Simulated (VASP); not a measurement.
# AgAu3 (Pm-3m) in VASP: single point with PBEsol

Aim: the single point of AgAu3 with PBEsol.

Everything below comes from runs of VASP 6.6.1. Logs are shortened: lines on timing, memory, paths and dates and some standing lists are left out, and cuts for length are marked.

### 1 The cell of the first run

Symmetry: Pm-3m, No. 221, cubic system. Conventional cell: a = 4.122 Å, b = 4.122 Å, c = 4.122 Å, α = 90.00°, β = 90.00°, γ = 90.00°. Within 3.8 Å of Ag (site symmetry m-3m) lie 12 Au at 2.91 Å. Within 3.8 Å of Au (site symmetry 4/mmm) lie 4 Ag at 2.91 Å and 8 Au at 2.91 Å.

### 2 Single point, PBEsol, collinear spin, zero start

INCAR

```
PREC = Accurate
ENCUT = 520
EDIFF = 1E-6
ISMEAR = 1
SIGMA = 0.05
LREAL = False
LASPH = True
NELM = 150
ALGO = Normal
ISIF = 2
LWAVE = False
LCHARG = True
ISPIN = 2
MAGMOM = 0 0 0 0
LORBIT = 11
LMAXMIX = 4
GGA = PS
LELF = True
LVHAR = True
NBANDS = 34
```

KPOINTS

```
Automatic mesh
0
Gamma
  6 6 6
```

POSCAR

```
AgAu3
1.0
    4.1216320000      0.0000000000      0.0000000000
    0.0000000000      4.1216320000      0.0000000000
    0.0000000000      0.0000000000      4.1216320000
Ag Au
1 3
Direct
    0.5000000000      0.5000000000      0.5000000000
    0.5000000000      0.0000000000      0.0000000000
    0.0000000000      0.5000000000      0.0000000000
    0.0000000000      0.0000000000      0.5000000000
```

Potentials or basis: VASP PAW PBE potentials, release 64 (Ag, Au).

On the command line:

```bash
cat potpaw_PBE.64/Ag/POTCAR potpaw_PBE.64/Au/POTCAR > POTCAR
mpirun -np 1 vasp_std > vasp.out
```

OUTCAR:

```text
PREC = Accurate
   ENCUT = 520
   EDIFF = 1E-6
   ISMEAR = 1
   LREAL = False
   LASPH = True
   NELM = 150
   ISIF = 2
   ISPIN = 2
   LORBIT = 11
   GGA = PS

 ion  position               nearest neighbor table
   1  0.500  0.500  0.500-   2 2.91   3 2.91   4 2.91   2 2.91   3 2.91   2 2.91   4 2.91   2 2.91
                             3 2.91   4 2.91   3 2.91   4 2.91
   2  0.500  0.000  0.000-   1 2.91   3 2.91   4 2.91   1 2.91   4 2.91   1 2.91   3 2.91   1 2.91
                             3 2.91   4 2.91   4 2.91   3 2.91
   3  0.000  0.500  0.000-   1 2.91   2 2.91   4 2.91   1 2.91   4 2.91   2 2.91   4 2.91   4 2.91
                             1 2.91   2 2.91   1 2.91   2 2.91
   4  0.000  0.000  0.500-   1 2.91   2 2.91   3 2.91   2 2.91   3 2.91   1 2.91   3 2.91   3 2.91
                             1 2.91   2 2.91   2 2.91   1 2.91

  LATTYP: Found a simple cubic cell.
 ALAT       =     4.1216320000

  Lattice vectors:

 A1 = (   4.1216320000,   0.0000000000,   0.0000000000)
 A2 = (   0.0000000000,   4.1216320000,   0.0000000000)
 A3 = (   0.0000000000,   0.0000000000,   4.1216320000)

Analysis of symmetry for initial positions (statically):
=====================================================================
 Subroutine PRICEL returns:
 Original cell was already a primitive cell.

 Routine SETGRP: Setting up the symmetry group for a
 simple cubic supercell.

 Subroutine GETGRP returns: Found 48 space group operations
 (whereof 48 operations were pure point group operations)
 out of a pool of 48 trial point group operations.

The static configuration has the point symmetry O_h .

Analysis of symmetry for dynamics (positions and initial velocities):
=====================================================================
 Subroutine PRICEL returns:
 Original cell was already a primitive cell.

 Routine SETGRP: Setting up the symmetry group for a
 simple cubic supercell.

 Subroutine GETGRP returns: Found 48 space group operations
 (whereof 48 operations were pure point group operations)
 out of a pool of 48 trial point group operations.

The dynamic configuration has the point symmetry O_h .

Analysis of structural, dynamic, and magnetic symmetry:
=====================================================================
 Subroutine PRICEL returns:
 Original cell was already a primitive cell.

 Routine SETGRP: Setting up the symmetry group for a
 simple cubic supercell.

 Subroutine GETGRP returns: Found 48 space group operations
 (whereof 48 operations were pure point group operations)
 out of a pool of 48 trial point group operations.

The overall configuration has the point symmetry O_h .

 Subroutine INISYM returns: Found 48 space group operations
 (whereof 48 operations are pure point group operations),
 and found     1 'primitive' translations

----------------------------------------------------------------------------------------

                                     Primitive cell

  volume of cell :      70.0177

  direct lattice vectors                    reciprocal lattice vectors
     4.121632000  0.000000000  0.000000000     0.242622340  0.000000000  0.000000000
     0.000000000  4.121632000  0.000000000     0.000000000  0.242622340  0.000000000
     0.000000000  0.000000000  4.121632000     0.000000000  0.000000000  0.242622340

  length of vectors
     4.121632000  4.121632000  4.121632000     0.242622340  0.242622340  0.242622340

  position of ions in fractional coordinates (direct lattice)
     0.500000000  0.500000000  0.500000000
     0.500000000  0.000000000  0.000000000
     0.000000000  0.500000000  0.000000000
     0.000000000  0.000000000  0.500000000

  ion indices of the primitive-cell ions
   primitive index   ion index
                 1           1
                 2           2
                 3           3
                 4           4

----------------------------------------------------------------------------------------

 KPOINTS: Automatic mesh

Automatic generation of k-mesh.
 Grid dimensions read from file:
 generate k-points for:    6    6    6

 Generating k-lattice:

  Cartesian coordinates                     Fractional coordinates (reciprocal lattice)
     0.040437057  0.000000000  0.000000000     0.166666667  0.000000000  0.000000000
     0.000000000  0.040437057  0.000000000     0.000000000  0.166666667  0.000000000
     0.000000000  0.000000000  0.040437057     0.000000000  0.000000000  0.166666667

  Length of vectors
     0.040437057  0.040437057  0.040437057

  Shift w.r.t. Gamma in fractional coordinates (k-lattice)
     0.000000000  0.000000000  0.000000000

 Subroutine IBZKPT returns following result:
 ===========================================

 Found     20 irreducible k-points:

 Following reciprocal coordinates:
            Coordinates               Weight
  0.000000  0.000000  0.000000      1.000000
  0.166667  0.000000  0.000000      6.000000
  0.333333  0.000000  0.000000      6.000000
  0.500000  0.000000  0.000000      3.000000
  0.166667  0.166667  0.000000     12.000000
  0.333333  0.166667  0.000000     24.000000
[... 12 lines left out ...]
  0.500000  0.500000  0.333333      6.000000
  0.500000  0.500000  0.500000      1.000000
   k-points           NKPTS =     20   k-points in BZ     NKDIM =     20   number of bands    NBANDS=     34
   number of dos      NEDOS =    301   number of ions     NIONS =      4
   total plane-waves  NPLWV =  32768
   dimension x,y,z NGX =    32 NGY =   32 NGZ =   32
   dimension x,y,z NGXF=    64 NGYF=   64 NGZF=   64
   ions per type =               1   3
   NGX,Y,Z   is equivalent  to a cutoff of  12.91, 12.91, 12.91 a.u.
   NGXF,Y,Z  is equivalent  to a cutoff of  25.81, 25.81, 25.81 a.u.
 SYSTEM =  unknown system
   PREC   = accura    normal or accurate (medium, high low for compatibility)
   ISTART =      0    job   : 0-new  1-cont  2-samecut
   ICHARG =      2    charge: 1-file 2-atom 10-const
   ISPIN  =      2    spin polarized calculation?
   LNONCOLLINEAR =      F non collinear calculations
   LSORBIT =      F    spin-orbit coupling
   LASPH  =      T    aspherical Exc in radial PAW
   ENCUT  =  520.0 eV  38.22 Ry    6.18 a.u.   7.66  7.66  7.66*2*pi/ulx,y,z
   NELM   =    150;   NELMIN=  2; NELMDL= -5     # of ELM steps
   EDIFF  = 0.1E-05   stopping-criterion for ELM
   LREAL  =      F    real-space projection
   EDIFFG = 0.1E-04   stopping-criterion for IOM
   NSW    =      0    number of steps for IOM
   IBRION =     -1    ionic relax: 0-MD 1-quasi-New 2-CG
   NFREE  =      0    steps in history (QN), initial steepest desc. (CG)
   ISIF   =      2    stress and relaxation
   ISYM   =      2    0-nonsym 1-usesym 2-fastsym
   POTIM  = 0.5000    time-step for ionic-motion
   TEBEG  =    0.0;   TEEND  =   0.0 temperature during run
   PSTRESS=    0.0 pullay stress
   NELECT =      44.0000    total number of electrons
   NUPDOWN=      -1.0000    fix difference up-down
   EMIN   =  10.00;   EMAX   =-10.00  energy-range for DOS
   EFERMI =   0.00;   METHOD = LEGACY
   ISMEAR =     1;   SIGMA  =   0.05  broadening in eV -4-tet -1-fermi 0-gaus
   EFERMI_NEDOS =   21; number of points for ismear=-14 and -15
   IALGO  =     38    algorithm
   IMIX   =      4    mixing-type and parameters
     AMIX     =   0.40;   BMIX     =  1.00
     AMIX_MAG =   1.60;   BMIX_MAG =  1.00
  volume/ion in A,a.u.               =      17.50       118.13
  Fermi-wavevector in a.u.,A,eV,Ry     =   1.402243  2.649854 26.752925  1.966284
  Thomas-Fermi vector in A             =   2.525024
   LORBIT       =     11    0 simple, 1 ext, 2 COOP (PROOUT), +10 PAW based schemes
   GGA     = PS    functional components
   LHFCALC =     F    Hartree Fock is set to
   AEXX    =    0.0000 exact exchange contribution
   IVDW    =     0    specifies the selected vdW correction
   LEPSILON=     F    determine dielectric tensor
   LRPA    =     F    only Hartree local field effects (RPA)
 spin polarized calculation
 Methfessel and Paxton  Order N= 1 SIGMA  =   0.05
  energy-cutoff  :      520.00
  volume of cell :       70.02
 maximum number of plane-waves:      1924
 NGX is ok and might be reduce to    32
   NGX = 15   NGY = 15   NGZ = 15

 number of electron      43.9999987 magnetization       0.0000151

 number of electron      43.9999987 magnetization      -0.0000125

 Free energy of the ion-electron system (eV)
  ---------------------------------------------------
  ext. energy  EPLUGINS =         0.00000000
  ---------------------------------------------------
  free energy    TOTEN  =       -15.18815703 eV

  energy without entropy =      -15.18666975  energy(sigma->0) =      -15.18766127

 E-fermi :   8.5103     XC(G=0): -12.6114

 val. band max:        8.5008657064   @ k =   0.5000   0.5000   0.0000
 cond. band min:       8.5147960061   @ k =   0.3333   0.3333   0.1667
 fundamental gap:      0.0139302997
 Fermi energy:         8.5103420513

 spin component 1

 k-point     1 :       0.0000    0.0000    0.0000
  band No.  band energies     occupation
      1      -0.6150      1.00000
      2       1.9115      1.00000
      3       1.9509      1.00000
      4       1.9509      1.00000
      5       2.1879      1.00000
      6       2.1879      1.00000
[... 26 lines left out ...]
     33      18.6687      0.00000
     34      23.4583      0.00000

 k-point     2 :       0.1667    0.0000    0.0000
  band No.  band energies     occupation
      1      -0.3106      1.00000
      2       2.0409      1.00000
      3       2.1060      1.00000
      4       2.1480      1.00000
      5       2.2938      1.00000
      6       2.3507      1.00000
[... 26 lines left out ...]
     33      19.2185      0.00000
     34      23.7563      0.00000
[... 627 lines left out ...]
     33      24.4038      0.00000
     34      24.4425      0.00000

 k-point    20 :       0.5000    0.5000    0.5000
  band No.  band energies     occupation
      1       1.6440      1.00000
      2       1.6440      1.00000
      3       1.6440      1.00000
      4       2.0222      1.00000
      5       3.9760      1.00000
      6       3.9760      1.00000
[... 26 lines left out ...]
     33      25.4865      0.00000
     34      25.4937      0.00000
 Fermi energy:         8.5103420513

 spin component 2

 k-point     1 :       0.0000    0.0000    0.0000
  band No.  band energies     occupation
      1      -0.6150      1.00000
      2       1.9115      1.00000
      3       1.9509      1.00000
      4       1.9509      1.00000
      5       2.1879      1.00000
      6       2.1879      1.00000
[... 26 lines left out ...]
     33      18.6687      0.00000
     34      23.4583      0.00000

 k-point     2 :       0.1667    0.0000    0.0000
  band No.  band energies     occupation
      1      -0.3106      1.00000
      2       2.0409      1.00000
      3       2.1060      1.00000
      4       2.1480      1.00000
      5       2.2938      1.00000
      6       2.3507      1.00000
[... 26 lines left out ...]
     33      19.2185      0.00000
     34      23.7563      0.00000
[... 627 lines left out ...]
     33      24.4038      0.00000
     34      24.4461      0.00000

 k-point    20 :       0.5000    0.5000    0.5000
  band No.  band energies     occupation
      1       1.6440      1.00000
      2       1.6440      1.00000
      3       1.6440      1.00000
      4       2.0222      1.00000
      5       3.9760      1.00000
      6       3.9760      1.00000
[... 26 lines left out ...]
     33      25.4860      0.00000
     34      25.4879      0.00000

------------------------ aborting loop because EDIFF is reached ----------------------------------------

  FORCE on cell =-STRESS in cart. coord.  units (eV):
  Direction    XX          YY          ZZ          XY          YZ          ZX
  --------------------------------------------------------------------------------------
  -------------------------------------------------------------------------------------
  Total       -2.4024136     -2.4024136     -2.4024136      0.0000000      0.0000000      0.0000000
  in kB      -54.9731626    -54.9731626    -54.9731626      0.0000000      0.0000000      0.0000000
  external PRESSURE =     -54.9731626 kB  Pullay stress =       0.0000000 kB

 VOLUME and BASIS-vectors are now :
 -----------------------------------------------------------------------------
  energy-cutoff  :      520.00
  volume of cell :       70.02
      direct lattice vectors                 reciprocal lattice vectors
     4.121632000  0.000000000  0.000000000     0.242622340  0.000000000  0.000000000
     0.000000000  4.121632000  0.000000000     0.000000000  0.242622340  0.000000000
     0.000000000  0.000000000  4.121632000     0.000000000  0.000000000  0.242622340

 POSITION                                       TOTAL-FORCE (eV/Angst)
 -----------------------------------------------------------------------------------
      2.06082      2.06082      2.06082         0.000000      0.000000      0.000000
      2.06082      0.00000      0.00000         0.000000      0.000000      0.000000
      0.00000      2.06082      0.00000         0.000000      0.000000      0.000000
      0.00000      0.00000      2.06082         0.000000      0.000000      0.000000
 -----------------------------------------------------------------------------------
    total drift:                                0.000000      0.000000     -0.000000

  FREE ENERGIE OF THE ION-ELECTRON SYSTEM (eV)
  ---------------------------------------------------
  free  energy   TOTEN  =       -15.1881570257 eV

  energy  without entropy=      -15.1866697512  energy(sigma->0) =      -15.18766127

 total charge

# of ion       s       p       d       tot
------------------------------------------
    1        0.369   0.307   9.169   9.844
    2        0.544   0.328   8.735   9.608
    3        0.544   0.328   8.735   9.608
    4        0.544   0.328   8.735   9.608
--------------------------------------------------
tot          2.002   1.292  35.374  38.667

 magnetization (x)

# of ion       s       p       d       tot
------------------------------------------
    1        0.000   0.000   0.000   0.000
    2        0.000   0.000   0.000   0.000
    3        0.000   0.000   0.000   0.000
    4        0.000   0.000   0.000   0.000
--------------------------------------------------
tot          0.000   0.000   0.000   0.000
```

It took 44 s on 1 thread of Intel Xeon Platinum 8488C (Sapphire Rapids), shared host; peak memory 0.24 GiB.

What came out:

- Free energy: -15.1882 eV
- Pressure: -5.5 GPa
- Band gap on the k mesh: zero (filled and empty bands overlap)
- Net moment: 0.00 μB per cell
- Valence electrons inside the program's atomic spheres: Ag 9.84; Au 9.61

Caveat: the cell stands under tension; the PAW data sets were made with another functional, which shifts forces and pressure a little; spin-orbit coupling is left out, which moves the levels of the heavy elements.
